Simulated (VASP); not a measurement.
# Cu5Ge2 (R-3m) in VASP: single point with PBEsol

Aim: the single point of Cu5Ge2 with PBEsol.

All numbers are computed with VASP 6.6.1; they aren't measurements. Logs are shortened: lines on timing, memory, paths and dates and some standing lists are left out, and cuts for length are marked.

## Step 1: The cell of the first run

Symmetry: R-3m, No. 166, trigonal system. Conventional cell: a = 3.964 Å, b = 3.964 Å, c = 19.232 Å, α = 90.00°, β = 90.00°, γ = 120.00°. Cu (site symmetry 3m) has 4 Ge at 2.39 to 2.52 Å and 9 Cu at 2.46 to 2.93 Å within 3.2 Å. Within 3.1 Å of Cu (site symmetry 3m) lie 4 Ge at 2.35 to 2.44 Å and 7 Cu at 2.46 to 2.76 Å. Cu (site symmetry -3m) has 8 Cu at 2.46 Å and 6 Ge at 2.80 Å within 3.2 Å. Within 3.1 Å of Ge (site symmetry 3m) lie 11 Cu at 2.35 to 2.80 Å.

## Step 2: Single point, PBEsol

File INCAR:

```
SYSTEM = Cu5Ge2
ALGO     = Normal         ! electronic algorithm
EDIFF    = 1E-6           ! SCF threshold, eV
ENCUT    = 600            ! plane-wave cutoff, eV
GGA      = PS             ! functional
GGA_COMPAT= .FALSE.      
ISIF     = 2              ! what is computed and relaxed
ISMEAR   = -1             ! smearing method
LASPH    = .TRUE.         ! aspherical terms in the spheres
LCHARG   = .FALSE.        ! write CHGCAR
LREAL    = .FALSE.        ! projectors in reciprocal space
LWAVE    = .FALSE.        ! write WAVECAR
NBANDS   = 50             ! bands
NELM     = 120            ! most SCF steps
PREC     = Accurate       ! precision mode
SIGMA    = 0.05           ! smearing width, eV
```

File KPOINTS:

```
k-points
0
G
  7 7 7
  0 0 0
```

File POSCAR:

```
Cu5Ge2
1.0
    1.9821991982      1.1444232407      6.4105736291
   -1.9821991982      1.1444232407      6.4105736291
    0.0000000000     -2.2888464814      6.4105736291
Cu Ge
5 2
Direct
    0.6190941117      0.6190941117      0.6190941117
    0.1277411179      0.1277411179      0.1277411179
    0.3809058883      0.3809058883      0.3809058883
    0.8722588821      0.8722588821      0.8722588821
    0.0000000000      0.0000000000      0.0000000000
    0.2496994631      0.2496994631      0.2496994631
    0.7503005369      0.7503005369      0.7503005369
```

Potentials or basis: VASP PAW PBE potentials, release 64 (Cu, Ge_d).

Started as:

```console
$ cat potpaw_PBE.64/Cu/POTCAR potpaw_PBE.64/Ge_d/POTCAR > POTCAR
$ mpirun -np 1 vasp_std > vasp.out
```

OUTCAR:

```text
SYSTEM = Cu5Ge2
   EDIFF = 1E-6
   ENCUT = 600
   GGA = PS
   ISIF = 2
   ISMEAR = -1
   LASPH = .TRUE.
   LREAL = .FALSE.
   NELM = 120
   PREC = Accurate

 ion  position               nearest neighbor table
   1  0.619  0.619  0.619-   6 2.39   6 2.39   6 2.39   5 2.46   5 2.46   5 2.46   7 2.52   4 2.76
                             4 2.76   4 2.76
   2  0.128  0.128  0.128-   6 2.35   7 2.44   7 2.44   7 2.44   5 2.46   4 2.74   4 2.74   4 2.74
                             3 2.76   3 2.76   3 2.76
   3  0.381  0.381  0.381-   7 2.39   7 2.39   7 2.39   5 2.46   5 2.46   5 2.46   6 2.52   2 2.76
                             2 2.76   2 2.76
   4  0.872  0.872  0.872-   7 2.35   6 2.44   6 2.44   6 2.44   5 2.46   2 2.74   2 2.74   2 2.74
                             1 2.76   1 2.76   1 2.76
   5  0.000  0.000  0.000-   2 2.46   4 2.46   1 2.46   1 2.46   3 2.46   3 2.46   1 2.46   3 2.46
                             7 2.80   6 2.80   7 2.80   6 2.80   7 2.80   6 2.80
   6  0.250  0.250  0.250-   2 2.35   1 2.39   1 2.39   1 2.39   4 2.44   4 2.44   4 2.44   3 2.52
                             5 2.80   5 2.80   5 2.80
   7  0.750  0.750  0.750-   4 2.35   3 2.39   3 2.39   3 2.39   2 2.44   2 2.44   2 2.44   1 2.52
                             5 2.80   5 2.80   5 2.80

  LATTYP: Found a trigonal (rhomboedric) cell.
 ALAT       =     6.8069282697
 COS(alpha) =     0.8304014091

  Lattice vectors:

 A1 = (   1.9821991982,   1.1444232407,   6.4105736291)
 A2 = (  -1.9821991982,   1.1444232407,   6.4105736291)
 A3 = (   0.0000000000,  -2.2888464814,   6.4105736291)

Analysis of symmetry for initial positions (statically):
=====================================================================
 Subroutine PRICEL returns:
 Original cell was already a primitive cell.

 Routine SETGRP: Setting up the symmetry group for a
 trigonal (rhombohedral) supercell.

 Subroutine GETGRP returns: Found 12 space group operations
 (whereof 12 operations were pure point group operations)
 out of a pool of 12 trial point group operations.

The static configuration has the point symmetry D_3d.

Analysis of symmetry for dynamics (positions and initial velocities):
=====================================================================
 Subroutine PRICEL returns:
 Original cell was already a primitive cell.

 Routine SETGRP: Setting up the symmetry group for a
 trigonal (rhombohedral) supercell.

 Subroutine GETGRP returns: Found 12 space group operations
 (whereof 12 operations were pure point group operations)
 out of a pool of 12 trial point group operations.

The dynamic configuration has the point symmetry D_3d.

 Subroutine INISYM returns: Found 12 space group operations
 (whereof 12 operations are pure point group operations),
 and found     1 'primitive' translations

----------------------------------------------------------------------------------------

                                     Primitive cell

  volume of cell :      87.2533

  direct lattice vectors                    reciprocal lattice vectors
     1.982199198  1.144423241  6.410573629     0.252245082  0.145633766  0.051997427
    -1.982199198  1.144423241  6.410573629    -0.252245082  0.145633766  0.051997427
     0.000000000 -2.288846481  6.410573629     0.000000000 -0.291267532  0.051997427

  length of vectors
     6.806928270  6.806928270  6.806928270     0.295872452  0.295872452  0.295872452

  position of ions in fractional coordinates (direct lattice)
     0.619094112  0.619094112  0.619094112
     0.127741118  0.127741118  0.127741118
     0.380905888  0.380905888  0.380905888
     0.872258882  0.872258882  0.872258882
     0.000000000  0.000000000  0.000000000
     0.249699463  0.249699463  0.249699463
     0.750300537  0.750300537  0.750300537

  ion indices of the primitive-cell ions
   primitive index   ion index
                 1           1
                 2           2
                 3           3
                 4           4
                 5           5
                 6           6
                 7           7

----------------------------------------------------------------------------------------

 KPOINTS: k-points

Automatic generation of k-mesh.
 Grid dimensions read from file:
 generate k-points for:    7    7    7

 Generating k-lattice:

  Cartesian coordinates                     Fractional coordinates (reciprocal lattice)
     0.036035012  0.020804824  0.007428204     0.142857143 -0.000000000 -0.000000000
    -0.036035012  0.020804824  0.007428204    -0.000000000  0.142857143 -0.000000000
     0.000000000 -0.041609647  0.007428204    -0.000000000 -0.000000000  0.142857143

  Length of vectors
     0.042267493  0.042267493  0.042267493

  Shift w.r.t. Gamma in fractional coordinates (k-lattice)
     0.000000000  0.000000000  0.000000000

 Subroutine IBZKPT returns following result:
 ===========================================

 Found     44 irreducible k-points:

 Following reciprocal coordinates:
            Coordinates               Weight
  0.000000  0.000000  0.000000      1.000000
  0.142857  0.000000  0.000000      6.000000
  0.285714  0.000000  0.000000      6.000000
  0.428571  0.000000  0.000000      6.000000
  0.142857  0.142857  0.000000      6.000000
  0.285714  0.142857  0.000000     12.000000
[... 16 lines left out ...]
  0.285714  0.285714  0.142857      6.000000
  0.428571  0.285714  0.142857     12.000000
 [... further k-points ...]
   k-points           NKPTS =     44   k-points in BZ     NKDIM =     44   number of bands    NBANDS=     50
   number of dos      NEDOS =    301   number of ions     NIONS =      7
   total plane-waves  NPLWV = 157464
   dimension x,y,z NGX =    54 NGY =   54 NGZ =   54
   dimension x,y,z NGXF=   108 NGYF=  108 NGZF=  108
   ions per type =               5   2
   NGX,Y,Z   is equivalent  to a cutoff of  13.19, 13.19, 13.19 a.u.
   NGXF,Y,Z  is equivalent  to a cutoff of  26.38, 26.38, 26.38 a.u.
 SYSTEM =  Cu5Ge2
   PREC   = accura    normal or accurate (medium, high low for compatibility)
   ISTART =      0    job   : 0-new  1-cont  2-samecut
   ICHARG =      2    charge: 1-file 2-atom 10-const
   ISPIN  =      1    spin polarized calculation?
   LNONCOLLINEAR =      F non collinear calculations
   LSORBIT =      F    spin-orbit coupling
   LASPH  =      T    aspherical Exc in radial PAW
   ENCUT  =  600.0 eV  44.10 Ry    6.64 a.u.  13.60 13.60 13.60*2*pi/ulx,y,z
   NELM   =    120;   NELMIN=  2; NELMDL= -5     # of ELM steps
   EDIFF  = 0.1E-05   stopping-criterion for ELM
   LREAL  =      F    real-space projection
   EDIFFG = 0.1E-04   stopping-criterion for IOM
   NSW    =      0    number of steps for IOM
   IBRION =     -1    ionic relax: 0-MD 1-quasi-New 2-CG
   NFREE  =      0    steps in history (QN), initial steepest desc. (CG)
   ISIF   =      2    stress and relaxation
   ISYM   =      2    0-nonsym 1-usesym 2-fastsym
   POTIM  = 0.5000    time-step for ionic-motion
   TEBEG  =    0.0;   TEEND  =   0.0 temperature during run
   PSTRESS=    0.0 pullay stress
   NELECT =      83.0000    total number of electrons
   NUPDOWN=      -1.0000    fix difference up-down
   EMIN   =  10.00;   EMAX   =-10.00  energy-range for DOS
   EFERMI =   0.00;   METHOD = LEGACY
   ISMEAR =    -1;   SIGMA  =   0.05  broadening in eV -4-tet -1-fermi 0-gaus
   EFERMI_NEDOS =   21; number of points for ismear=-14 and -15
   IALGO  =     38    algorithm
   IMIX   =      4    mixing-type and parameters
     AMIX     =   0.40;   BMIX     =  1.00
     AMIX_MAG =   1.60;   BMIX_MAG =  1.00
  volume/ion in A,a.u.               =      12.46        84.12
  Fermi-wavevector in a.u.,A,eV,Ry     =   1.610053  3.042559 35.269981  2.592271
  Thomas-Fermi vector in A             =   2.705665
   LORBIT       =      0    0 simple, 1 ext, 2 COOP (PROOUT), +10 PAW based schemes
   GGA     = PS    functional components
   LHFCALC =     F    Hartree Fock is set to
   AEXX    =    0.0000 exact exchange contribution
   IVDW    =     0    specifies the selected vdW correction
   LEPSILON=     F    determine dielectric tensor
   LRPA    =     F    only Hartree local field effects (RPA)
 non-spin polarized calculation
  energy-cutoff  :      600.00
  volume of cell :       87.25
 maximum number of plane-waves:      2927
   NGX = 27   NGY = 27   NGZ = 27

 number of electron      83.0000003 magnetization

 Free energy of the ion-electron system (eV)
  ---------------------------------------------------
  ext. energy  EPLUGINS =         0.00000000
  ---------------------------------------------------
  free energy    TOTEN  =       -30.89867455 eV

  energy without entropy =      -30.87738435  energy(sigma->0) =      -30.88802945

 E-fermi :   8.6075     XC(G=0): -12.8384

 val. band max:        8.5949886111   @ k =   0.2857   0.2857   0.1429
 cond. band min:       8.6161600703   @ k =   0.2857   0.2857   0.1429
 fundamental gap:      0.0211714591
 Fermi energy:         8.6075470462

 k-point     1 :       0.0000    0.0000    0.0000
  band No.  band energies     occupation
      1     -16.1424      2.00000
      2     -16.1419      2.00000
      3     -16.1419      2.00000
      4     -16.1419      2.00000
      5     -16.1380      2.00000
      6     -16.1380      2.00000
[... 42 lines left out ...]
     49      12.5675      0.00000
     50      12.7823      0.00000

 k-point     2 :       0.1429    0.0000    0.0000
  band No.  band energies     occupation
      1     -16.1425      2.00000
      2     -16.1418      2.00000
      3     -16.1409      2.00000
      4     -16.1409      2.00000
      5     -16.1386      2.00000
      6     -16.1372      2.00000
[... 42 lines left out ...]
     49      13.9332      0.00000
     50      13.9641      0.00000

 k-point     3 :       0.2857    0.0000    0.0000
  band No.  band energies     occupation
      1     -16.1437      2.00000
      2     -16.1421      2.00000
      3     -16.1388      2.00000
      4     -16.1385      2.00000
      5     -16.1383      2.00000
      6     -16.1357      2.00000
[... 1102 lines left out ...]
     49      13.8226      0.00000
     50      14.1508      0.00000

 k-point    24 :       0.4286    0.2857    0.1429
  band No.  band energies     occupation
      1     -16.1436      2.00000
      2     -16.1430      2.00000
      3     -16.1389      2.00000
      4     -16.1386      2.00000
      5     -16.1382      2.00000
      6     -16.1359      2.00000
[... 42 lines left out ...]
     49      14.0289      0.00000
     50      14.9497      0.00000

 [... further k-points ...]

------------------------ aborting loop because EDIFF is reached ----------------------------------------

  FORCE on cell =-STRESS in cart. coord.  units (eV):
  Direction    XX          YY          ZZ          XY          YZ          ZX
  --------------------------------------------------------------------------------------
  -------------------------------------------------------------------------------------
  Total        5.7516817      5.7516817      5.7472649      0.0000000      0.0000000      0.0000000
  in kB      105.6144445    105.6144446    105.5333419      0.0000000      0.0000000      0.0000000
  external PRESSURE =     105.5874103 kB  Pullay stress =       0.0000000 kB

 VOLUME and BASIS-vectors are now :
 -----------------------------------------------------------------------------
  energy-cutoff  :      600.00
  volume of cell :       87.25
      direct lattice vectors                 reciprocal lattice vectors
     1.982199198  1.144423241  6.410573629     0.252245082  0.145633766  0.051997427
    -1.982199198  1.144423241  6.410573629    -0.252245082  0.145633766  0.051997427
     0.000000000 -2.288846481  6.410573629     0.000000000 -0.291267532  0.051997427

 POSITION                                       TOTAL-FORCE (eV/Angst)
 -----------------------------------------------------------------------------------
      0.00000      0.00000     11.90625         0.000000      0.000000     -0.005978
      0.00000      0.00000      2.45668         0.000000     -0.000000      0.010123
      0.00000      0.00000      7.32548         0.000000     -0.000000      0.005978
      0.00000      0.00000     16.77504         0.000000      0.000000     -0.010123
      0.00000      0.00000      0.00000        -0.000000     -0.000000      0.000000
      0.00000      0.00000      4.80215         0.000000     -0.000000      0.015022
      0.00000      0.00000     14.42957         0.000000      0.000000     -0.015022
 -----------------------------------------------------------------------------------
    total drift:                               -0.000000      0.000000     -0.000000

  FREE ENERGIE OF THE ION-ELECTRON SYSTEM (eV)
  ---------------------------------------------------
  free  energy   TOTEN  =       -30.8986745520 eV

  energy  without entropy=      -30.8773843484  energy(sigma->0) =      -30.88802945
```

Run time: 15 min. Hardware: 1 thread of Oxide Virtual Turin-like, shared host; peak memory 0.47 GiB.

What came out:

```
Free energy            : -30.8987 eV
Pressure               : 10.6 GPa
Largest force          : 0.015 eV/Å
Band gap on the k mesh : zero (an odd number of electrons rules out a gap without spin polarisation)
```

Forces on the atoms (eV/Å):
```
Cu   0.000  0.000 -0.006
Cu   0.000  0.000  0.010
Cu   0.000  0.000  0.006
Cu   0.000  0.000 -0.010
Cu   0.000  0.000  0.000
Ge   0.000  0.000  0.015
Ge   0.000  0.000 -0.015
```

Caveat: the cell stands under pressure; the PAW data sets were made with another functional, which shifts forces and pressure a little.

The gap in the log of VASP goes by the Fermi energy; the results here count the filled bands.